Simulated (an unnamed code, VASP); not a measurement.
## LaGa2 in two plane-wave programs

Wanted: the spread between two codes on one cell, functional and k mesh. The cell is taken from a series of runs on this material, whose earlier steps may have relaxed, scaled, displaced or heated it; both programs get it as it stands.

Calculated with the unnamed code; plane waves, with VASP 6.6.1 beside it; PBEsol.

### 1. The structure

Symmetry: P6/mmm, No. 191, hexagonal system. The conventional cell has a = 4.272 Å, b = 4.272 Å, c = 4.384 Å, α = 90.00°, β = 90.00°, γ = 120.00°. Nearest to La lie 12 Ga at 3.30 Å. Nearest to Ga lie 3 Ga at 2.47 Å and 6 La at 3.30 Å. Farther neighbours are not listed.

### 2. The unnamed code: relaxation of cell and atoms, PBEsol

The unnamed code runs on its default PAW (the set named soft_2) files.

The relaxed volume is the usual yardstick between codes: in a stiff, nearly cubic crystal its relative difference is about their pressure difference at one cell divided by the bulk modulus.

input.yaml reads:

```yaml
crystal:
  lattice:
    - [4.2721280345, 0.0, 0.0]
    - [-2.1360640172, 3.6997714061, 0.0]
    - [0.0, 0.0, 4.383655417]
  atoms:
    - { symbol: La, position: [0.0, 0.0, 0.0] }
    - { symbol: Ga, position: [0.3333333333, 0.6666666667, 0.5] }
    - { symbol: Ga, position: [0.6666666667, 0.3333333333, 0.5] }
kpoints:
  mp_grid: { grid: [9, 9, 6] }
hamiltonian:
  xc: pbesol
scf:
  occupations: { method: methfessel_paxton, width: 0.2 }
output:
  forces: true
  stress: true
  eigenvalues: true
relax:
  adjacent_minimum: "off"
  f_tol: 0.001
  max_steps: 60
  cell: { stress_tol: 0.01 }
```

On the command line:

```console
$ dft run input.yaml --threads 4 --pin off --max-ram 8192MiB --backend cpu --events-out ev --progress --plain --runs-dir out
```

Numbers of over 12 decimals in the logs are rounded to 6 here.

Output:

```text
Engine: dft, aarch64-unknown-linux-gnu
Pseudopotentials: kind: paw
Pseudopotential: La, paw, valence charge 11, recommended cutoff 420 eV (normal), La.paw
Pseudopotential: Ga, paw, valence charge 13, recommended cutoff 420 eV (normal), Ga.paw
Functional definition: PBEsol
  exchange = pbesol_x
  correlation = pbesol_c
Crystal: 3 atoms, lattice volume = 69.288 Å³
Basis set: ecut = 420 eV, 1341 PW (Γ), exchange–correlation on 60×60×60 points (8 copies of the dense FFT grid, shifted against one another)
Bands: 23, of which v1, the nominal top of the filled ones, is band 19 counted from 1 (18 counted from 0)
Symmetry: 24 space group operations
Space group: P6/mmm (ITA 191), of the structure as read, at distance tolerance 4.1e-5 Å
k-points: 48 of 486
Non-local potential: La, projectors of the file, l = 0: 3, l = 1: 2, l = 2: 2, l = 3: 3
Non-local potential: Ga, projectors of the file, l = 0: 2, l = 1: 2, l = 2: 3, l = 3: 1
PAW form: soft (Blöchl's): semilocal exchange-correlation on the pseudo side does not see the compensation charge
PAW frozen core: La, regenerated for the run's functional, and the local potential with it (the file was generated under x = pbe(κ = 0.804, μ = 0.219515), c = pbe(β = 0.066725))
PAW frozen core: Ga, regenerated for the run's functional, and the local potential with it (the file was generated under x = pbe(κ = 0.804, μ = 0.219515), c = pbe(β = 0.066725))
PAW one-centre angular grid: La, 590 points (default); XC on 64 Gauss nodes
PAW one-centre angular grid: Ga, 590 points (default); XC on 64 Gauss nodes
Initial density: superposition of atomic densities (neutral atoms: chi_scale 0, normalization atom), corrected by the library's trained network
Initial wavefunctions: pseudopotential atomic-orbital guess
Functional: x = pbesol(κ = 0.804, μ = 0.123457), c = pbesol(β = 0.046)
SCF iter   1: F=—  HF=-13649.838409 eV  |F-HF|=—  |Δ(HF+E_count)|=         —  Δρ=3.16e-3  dr2=7.11e-3  ethr=1.77e-3  ⟨swp⟩=4.9  Hψ=4228  notcnv=0
preconditioner: auto → Kerker (q_TF=auto, 2.457 Å⁻¹)  [metal: Δε(μ)=0.006 eV  Ē_g=13.562 eV  σ=0.200 eV  W_gap=0.02  n_scr=20 (ndim 8)  ℏωp=26.4 eV  f_vac=0.000  D(μ)=1.85/eV (n_scr^D=8)]
SCF iter   2: F=—  HF=-13649.836734 eV  |F-HF|=—  |Δ(HF+E_count)|=   1.67e-3  S|Δr|=    0.00e0  Δρ=1.59e-3  dr2=2.98e-3  ethr=1.92e-5  ⟨swp⟩=2.3  Hψ=2296  notcnv=0
SCF iter   3: F=—  HF=-13649.836062 eV  |F-HF|=—  |Δ(HF+E_count)|=   6.72e-4  S|Δr|=    0.00e0  Δρ=6.88e-4  dr2=2.88e-4  ethr=8.07e-6  ⟨swp⟩=3.0  Hψ=1859  notcnv=0
SCF iter   4: F=—  HF=-13649.835844 eV  |F-HF|=—  |Δ(HF+E_count)|=   2.18e-4  S|Δr|=    0.00e0  Δρ=2.19e-4  dr2=2.56e-5  ethr=7.79e-7  ⟨swp⟩=2.0  Hψ=1810  notcnv=0
SCF iter   5: F=—  HF=-13649.835842 eV  |F-HF|=—  |Δ(HF+E_count)|=   1.58e-6  S|Δr|=    0.00e0  Δρ=4.47e-5  dr2=2.43e-6  ethr=6.91e-8  ⟨swp⟩=2.0  Hψ=1797  notcnv=0
SCF iter   6: F=—  HF=-13649.835842 eV  |F-HF|=—  |Δ(HF+E_count)|=   4.73e-7  S|Δr|=    0.00e0  Δρ=1.57e-5  dr2=3.25e-7  ethr=6.57e-9  ⟨swp⟩=2.1  Hψ=1936  notcnv=0
SCF iter   7: F=-13649.835842 eV  HF=-13649.835842 eV  |F-HF|=8.45e-9  |Δ(HF+E_count)|=   8.30e-8  S|Δr|=    0.00e0  Δρ=3.33e-6  dr2=1.65e-8  ethr=2.70e-10  ⟨swp⟩=5.3  Hψ=4838  notcnv=0
SCF 1 converged in 7 iterations: F = -13649.835842 eV  dr2 = 1.65e-8
  greatest PAW one-centre occupation: 0.994 electrons in one spin orbital (limit 2), on the Ga atom at site 2 (counted from 0), in its partial waves of l = 2
relax step   1: F+E_penalty+E_count = -13649.83584182 eV  Δ(F+E_penalty+E_count) = +0.000e0 eV  max|allowed force component| = 2.344e-16 eV/Å  Δτ_max = 0.0000 Å  P = -0.002 GPa  Ω = 69.288 Å³  (7 SCF iters, dr2 threshold 1.00e-7 eV, accepted)
[...]
relax step   2: F+E_penalty+E_count = -13649.83586700 eV  Δ(F+E_penalty+E_count) = -2.517e-5 eV  max|allowed force component| = 8.943e-17 eV/Å  Δτ_max = 0.0000 Å  P = -0.025 GPa  Ω = 69.329 Å³  energy of the carried Pulay correction = -6.154e-6 eV  (5 SCF iters, dr2 threshold 1.95e-8 eV, accepted)
[...]
relax step   3: F+E_penalty+E_count = -13649.83587229 eV  Δ(F+E_penalty+E_count) = -5.289e-6 eV  max|allowed force component| = 2.159e-16 eV/Å  Δτ_max = 0.0000 Å  P = +0.004 GPa  Ω = 69.303 Å³  energy of the carried Pulay correction = -2.603e-6 eV  (4 SCF iters, dr2 threshold 2.05e-9 eV, accepted)
[...]
relax step   4: F+E_penalty+E_count = -13649.83587375 eV  Δ(F+E_penalty+E_count) = -1.466e-6 eV  max|allowed force component| = 1.604e-16 eV/Å  Δτ_max = 0.0000 Å  P = +0.004 GPa  Ω = 69.303 Å³  stress off target by 5.10e-3 GPa  SCF on the basis re-selected at this cell (its energy is not comparable with the rows above)  (6 SCF iters)
basis re-selected at this cell: Δ(F+E_penalty+E_count) = -1.466e-6 eV, ΔP = +0.000 GPa vs the last step (what re-selecting the basis moved, of the pressure what is left beyond the Pulay correction that the steps carried, after the strain that the cell walked since its last selection, with what the two solves' SCF thresholds leave and, on support functions, any second-order correction that the steps lacked; it is no m [...]
SCF converged after 6 iterations
Stability not checked: this state was not tested for a lower state beside it, because cold or Methfessel-Paxton smearing, or corrected tetrahedra, fill the levels in a way that the test cannot read (fill_not_monotonic; see scf.lower_state_search)
Free energy (F): -13649.835874 eV
Harris-Foulkes:  -13649.835874 eV  (|F-HF|=1.82e-12)
Internal energy: -13649.835535 eV  (E = F + TS)
E sigma→0 (E₀):  -13649.835789 eV
Entropy (-TS):   -0.000339 eV (-0.113 meV/atom)
Fermi energy:    10.650912 eV
--- Per-component energies (eV) ---
  E_band       = -79.920101
  E_kinetic    = 425.242859
  E_local      = -4345.154889  (includes V_loc(G=0)·N_el)
  E_nonlocal   = 943.275806
  E_hartree    = 2020.533271
  E_xc         = -277.525100
  E_vxc        = -266.109471  (∫ρ·V_xc dr)
  E_paw        = -9222.082588  (= ΣΔE_a)
  E_vpaw       = -878.240761  (= ΣTr[D̂ρ^β])
  E_aug_tail   = -0.000207  (compensation charges beyond the density's cutoff)
  E_ewald      = -3196.020152
  E_core_change = 1.895465  (= ΣΔE_core)
  E_smearing   = -0.000339  (= −TS)
  E_closure    = 0.000000  (closes the sum)
  Σ components = -13649.835874   (vs F -13649.835874, Δ=0.00e0)
--- Forces (eV/Å), atoms counted from 1 ---
  atom   1  La    -0.00000000     0.00000000     0.00000000
  atom   2  Ga    -0.00000000     0.00000000    -0.00000000
  atom   3  Ga    -0.00000000    -0.00000000     0.00000000
  max |Σ_I F_I| component: 1.11e-16 eV/Å
--- Stress (GPa, compression-positive) ---
        0.005101       0.000000       0.000000
        0.000000       0.005101       0.000000
        0.000000       0.000000       0.002700
  P = ⅓ Tr σ = 0.0043 GPa (0.043 kbar)
--- Band table (eV; the first three rows and the last of 48) ---
  k-point 0: bands = [... 15 lower, 10.0435, 10.0435, 10.4049, 10.6915, 11.2262, 12.6308, 12.6308, 12.8826]
  k-point 1: bands = [... 15 lower, 9.2214, 10.2169, 10.2169, 11.3827, 11.5180, 12.4570, 12.4570, 12.8512]
  k-point 2: bands = [... 15 lower, 7.8754, 10.6781, 10.6781, 11.8298, 11.9502, 11.9502, 12.3746, 12.6962]
  k-point 47: bands = [... 15 lower, 4.4034, 8.9043, 10.1436, 10.1436, 12.7117, 12.8634, 12.8634, 12.8800]
--- Relaxed structure (3 steps of the walk, 3 accepted, 1 SCFs on fresh bases) ---
  F+E_penalty+E_count = -13649.83587375 eV   max|allowed force component| = 1.604e-16 eV/Å   (the final SCF, on the basis selected at the relaxed cell)
  cell:  # Å, volume = 69.3033 Å³
    - [4.270022, -2.8853348835384515e-11, 0]
    - [-2.135011, 3.697947, 0]
    - [0, 0, 4.388977]
  atoms:
    - { symbol: La, position: [0, 0, 0] }
    - { symbol: Ga, position: [0.333333, 0.666667, 0.500000] }
    - { symbol: Ga, position: [0.666667, 0.333333, 0.500000] }
```

It took 5.7 s on 4 threads of Arm Neoverse V1, shared host; peak memory 0.44 GiB.

The column dr2 measures how far the density is from self-consistency, as an energy; F and HF (Harris–Foulkes) agree once it is small.

### 3. VASP: relaxation of cell and atoms, PBEsol

The same cell, functional, mesh and smearing now go to VASP, with its own data sets.

Lines of VASP's logs that name or quote its potential files are left out.

INCAR reads:

```
SYSTEM = LaGa2
PREC = Accurate
ENCUT = 500
EDIFF = 1E-07
NELM = 200
ISMEAR = 1
SIGMA = 0.2
LREAL = .FALSE.
ALGO = Normal
GGA = PS
NBANDS = 24
LASPH = .TRUE.
LORBIT = 11
LWAVE = .FALSE.
LCHARG = .FALSE.
ISIF = 3
IBRION = 2
NSW = 80
EDIFFG = -0.005
GGA_COMPAT = .FALSE.
NELMIN = 4
LMAXMIX = 6
```

POSCAR reads:

```
LaGa2
1.0
    4.2721280000      0.0000000000      0.0000000000
   -2.1360640000      3.6997710000      0.0000000000
    0.0000000000      0.0000000000      4.3836550000
La Ga
1 2
Direct
    0.0000000000      0.0000000000      0.0000000000
    0.3333333333      0.6666666667      0.5000000000
    0.6666666667      0.3333333333      0.5000000000
```

KPOINTS reads:

```
Automatic mesh
0
Gamma
9 9 6
0 0 0
```

Potentials, in the order of the species: La and Ga_d (PBE family, release 64).

On the command line:

```console
$ mpirun -np 1 vasp_std
```

Output:

```text
[banner, memory and clock lines left out]
running    1 mpi-ranks, on    1 nodes
 distrk:  each k-point on    1 cores,    1 groups
 distr:  one band on    1 cores,    1 groups

 POSCAR found type information on POSCAR LaGa
 POSCAR found :  2 types and       3 ions
|                                                                             |
|               ----> ADVICE to this user running VASP <----                  |
|                                                                             |
|     You enforced a specific xc type in the INCAR file but a different       |
|     [... a line on the potential file left out ...]
|     I HOPE YOU KNOW WHAT YOU ARE DOING!                                     |
|                                                                             |

 LDA part: xc-table for (Slater+PW92), standard interpolation
 POSCAR, INCAR and KPOINTS ok, starting setup
 FFT: planning ... GRIDC
 FFT: planning ... GRID_SOFT
 FFT: planning ... GRID
 WAVECAR not read
 entering main loop
       N       E                     dE             d eps       ncg     rms          rms(c)
DAV:   1     0.272270696218E+03    0.27227E+03   -0.15740E+04  2352   0.255E+03
DAV:   2     0.234970869279E+02   -0.24877E+03   -0.24354E+03  2904   0.417E+02
DAV:   3    -0.114491465516E+02   -0.34946E+02   -0.34145E+02  3072   0.160E+02
DAV:   4    -0.142557419186E+02   -0.28066E+01   -0.25473E+01  4208   0.353E+01
DAV:   5    -0.143948626225E+02   -0.13912E+00   -0.13896E+00  3288   0.667E+00    0.345E+00
DAV:   6    -0.142506822381E+02    0.14418E+00   -0.54416E-01  3528   0.992E+00    0.177E+00
DAV:   7    -0.142140042726E+02    0.36678E-01   -0.10879E-01  3704   0.332E+00    0.481E-01
DAV:   8    -0.142128173162E+02    0.11870E-02   -0.19014E-02  3592   0.141E+00    0.131E-01
DAV:   9    -0.142135025667E+02   -0.68525E-03   -0.48153E-03  3864   0.547E-01    0.651E-02
DAV:  10    -0.142136187795E+02   -0.11621E-03   -0.59275E-04  3720   0.168E-01    0.624E-02
DAV:  11    -0.142137650042E+02   -0.14622E-03   -0.73691E-04  3568   0.161E-01    0.289E-02
DAV:  12    -0.142137932094E+02   -0.28205E-04   -0.31016E-04  4272   0.137E-01    0.185E-02
DAV:  13    -0.142137884698E+02    0.47396E-05   -0.72014E-05  3800   0.660E-02    0.685E-03
DAV:  14    -0.142137904636E+02   -0.19938E-05   -0.10037E-05  3792   0.182E-02    0.414E-03
DAV:  15    -0.142137900657E+02    0.39784E-06   -0.27510E-06  3848   0.118E-02    0.146E-03
DAV:  16    -0.142137901313E+02   -0.65575E-07   -0.58492E-07  3248   0.457E-03
   1 F= -.14213790E+02 E0= -.14213677E+02  d E =-.142138E+02
[...]
2 F= -.14213804E+02 E0= -.14213694E+02  d E =-.139588E-04
[...]
3 F= -.14213805E+02 E0= -.14213695E+02  d E =-.144324E-04
 curvature:  -0.53 expect dE=-0.558E-05 dE for cont linesearch -0.113E-07
 trial: gam= 0.44361 g(F)=  0.204E-45 g(S)=  0.106E-04 ort = 0.690E-06 (trialstep = 0.102E+01)
 search vector abs. value=  0.155E-04
 bond charge predicted
       N       E                     dE             d eps       ncg     rms          rms(c)
DAV:   1    -0.142139449310E+02   -0.14038E-03   -0.28785E-03  3456   0.768E-01    0.685E-02
DAV:   2    -0.142138405488E+02    0.10438E-03   -0.36258E-04  2968   0.285E-01    0.335E-02
DAV:   3    -0.142138095801E+02    0.30969E-04   -0.72479E-05  3720   0.931E-02    0.865E-03
DAV:   4    -0.142138073912E+02    0.21889E-05   -0.75397E-06  3288   0.244E-02    0.355E-03
DAV:   5    -0.142138067284E+02    0.66282E-06   -0.11550E-06  3664   0.114E-02    0.753E-04
DAV:   6    -0.142138066446E+02    0.83783E-07   -0.99482E-08  2080   0.368E-03
   4 F= -.14213807E+02 E0= -.14213701E+02  d E =-.208085E-05
 trial-energy change:   -0.000002  1 .order   -0.000004   -0.000011    0.000003
 step:   0.5924(harm=  0.8258)  dis= 0.00000  next Energy=   -14.213807 (dE=-0.280E-05)
 reached required accuracy - stopping structural energy minimisation
```

From OUTCAR (step 3):

```text
ion  position               nearest neighbor table
   1  0.000  0.000  0.000-   2 3.30   2 3.30   3 3.30   3 3.30   2 3.30   3 3.30   2 3.30   3 3.30
                             3 3.30   3 3.30   2 3.30   2 3.30
   2  0.333  0.667  0.500-   3 2.47   3 2.47   3 2.47   1 3.30   1 3.30   1 3.30   1 3.30   1 3.30
                             1 3.30
   3  0.667  0.333  0.500-   2 2.47   2 2.47   2 2.47   1 3.30   1 3.30   1 3.30   1 3.30   1 3.30
                             1 3.30

  LATTYP: Found a hexagonal cell.
 ALAT       =     4.2721280000
 C/A-ratio  =     1.0261057253

 Subroutine GETGRP returns: Found 24 space group operations
 (whereof 24 operations were pure point group operations)

The static configuration has the point symmetry D_6h.

 Found     48 irreducible k-points:

   k-points           NKPTS =     48   k-points in BZ     NKDIM =     48   number of bands    NBANDS=     24

   dimension x,y,z NGX =    32 NGY =   32 NGZ =   32
   dimension x,y,z NGXF=    64 NGYF=   64 NGZF=   64

   ENCUT  =  500.0 eV  36.75 Ry    6.06 a.u.   7.79  7.79  7.99*2*pi/ulx,y,z

   NELECT =      37.0000    total number of electrons

 k-points in reciprocal lattice and weights: Automatic mesh
   0.00000000  0.00000000  0.00000000       0.002
   0.11111111 -0.00000000  0.00000000       0.012
   0.22222222 -0.00000000  0.00000000       0.012
   0.33333333 -0.00000000  0.00000000       0.012
   0.44444444 -0.00000000  0.00000000       0.012
   0.11111111  0.11111111  0.00000000       0.012
   0.22222222  0.11111111  0.00000000       0.025
   0.33333333  0.11111111  0.00000000       0.025
   0.44444444  0.11111111  0.00000000       0.012
[...]
0.33333333  0.22222222  0.50000000       0.025
   0.33333333  0.33333333  0.50000000       0.004

 average (electrostatic) potential at core
       1 -97.0660       2 -62.8125       3 -62.8125

 E-fermi :   6.6907

 k-point     1 :       0.0000    0.0000    0.0000
  band No.  band energies     occupation
    ...
     15      -2.3446      2.00000
     16       6.0790      2.00013
     17       6.0790      2.00013
     18       6.4424      2.07083
     19       6.7399      0.59760
     20       7.2908     -0.00019
     21       8.7818     -0.00000
     22       8.7818     -0.00000
     23       9.0588     -0.00000
     24       9.0588     -0.00000

 k-point     2 :       0.1111   -0.0000    0.0000
  band No.  band energies     occupation
    ...
     15      -2.1792      2.00000
     16       5.0473      2.00000
     17       6.0795      2.00014
     18       6.5462      1.93507
     19       6.5847      1.77222
     20       8.1221     -0.00000
     21       8.7120     -0.00000
     22       8.7774     -0.00000
     23       9.0062     -0.00000
     24       9.0680     -0.00000

 k-point     3 :       0.2222   -0.0000    0.0000
  band No.  band energies     occupation
    ...
     15      -1.7075      2.00000
     16       3.6571      2.00000
     17       6.0424      2.00005
     18       6.2745      2.01220
     19       6.6354      1.44912
     20       8.2527     -0.00000
     21       8.8219     -0.00000
     22       8.8400     -0.00000
     23       9.0151     -0.00000
     24       9.0968     -0.00000

  Total       -0.0020877     -0.0020877     -0.0051169      0.0000000     -0.0000000      0.0000000
  in kB       -0.0482665     -0.0482665     -0.1183019      0.0000000     -0.0000000      0.0000000
  external PRESSURE =      -0.0716116 kB  Pullay stress =       0.0000000 kB

  energy-cutoff  :      500.00
  volume of cell :       69.30
      direct lattice vectors                 reciprocal lattice vectors
     4.270539990  0.000000000  0.000000000     0.234162425  0.135193753  0.000000000
    -2.135269995  3.698395744  0.000000000     0.000000000  0.270387506  0.000000000
     0.000000000 -0.000000000  4.387620244     0.000000000 -0.000000000  0.227913982

 POSITION                                       TOTAL-FORCE (eV/Angst)
 -----------------------------------------------------------------------------------
      0.00000      0.00000      0.00000         0.000000     -0.000000      0.000000
     -0.00000      2.46560      2.19381         0.000000      0.000000     -0.000000
      2.13527      1.23280      2.19381        -0.000000     -0.000000      0.000000
 -----------------------------------------------------------------------------------
    total drift:                                0.000000      0.000000     -0.000000

  FREE ENERGIE OF THE ION-ELECTRON SYSTEM (eV)
  ---------------------------------------------------
  free  energy   TOTEN  =       -14.2138066446 eV

  energy  without entropy=      -14.2134909040  energy(sigma->0) =      -14.21370140

 reached required accuracy - stopping structural energy minimisation

 total charge
# of ion       s       p       d       f       tot
--------------------------------------------------
    1        2.030   5.635   0.736   0.088   8.488
    2        0.912   0.889   9.943   0.000  11.744
    3        0.912   0.889   9.943   0.000  11.744
--------------------------------------------------
tot          3.854   7.413  20.622   0.088  31.977

[... 3 further parts left out ...]
```

CONTCAR:

```
LaGa2
   1.00000000000000
     4.2705399902190937    0.0000000000000000    0.0000000000000000
    -2.1352699951095468    3.6983957436079113    0.0000000000000000
     0.0000000000000000   -0.0000000000000000    4.3876202436948173
  La              Ga
     1     2
Direct
     0.0000000000000000    0.0000000000000000    0.0000000000000000
     0.3333333332999970    0.6666666667000030    0.5000000000000000
     0.6666666667000030    0.3333333332999970    0.5000000000000000
```

The run keeps the 24 symmetry operations of its start, so it cannot find a distortion of lower symmetry.

### 4. Side by side

Known differences besides the potentials themselves: the cutoff is 420 eV in the unnamed code and 500 eV in VASP; the unnamed code makes its cores anew for this functional, VASP keeps those of its PBE data sets; the unnamed code adds a Pulay correction to the stress that steers its cell, VASP none. Total energies have different zeros and are not compared.

Compared:

```
                                         quantity  unnamed  VASP  difference
                                      volume (Å³)   69.30  69.30     +0.01 %
edge a after relaxation, in the typed setting (Å)   4.270  4.271     -0.01 %
edge c after relaxation, in the typed setting (Å)   4.389  4.388     +0.03 %
```

### 5. Outcome

```
difference in edge c after relaxation, in the typed setting (relaxation of cell and atoms, PBEsol) : 0.032 %
```

What this shows: The difference in edge c after relaxation, in the typed setting is 0.032 % (relaxation of cell and atoms, PBEsol), within the 1.2 % picked in this series as the mark of a large difference, as far as the stopping tolerances let one tell. 1 further pair of this series is not shown here. How closely two codes agree says nothing of how well the functional describes the real material.

[Lines on the potential files, build, host, timing and source positions are cut from VASP's logs without a mark.]

[Logs are printed without paths, hosts, clocks, repeated set-up lines and the standing remarks that a program may print on its own settings, such as how far it seeks lower states.]

[Hosts, paths, dates, database ids (printed as entryN), source tags and the programs' standing remarks are cut or masked in the printed files.]

[VASP runs that did not converge can be left out without a line of their own.]
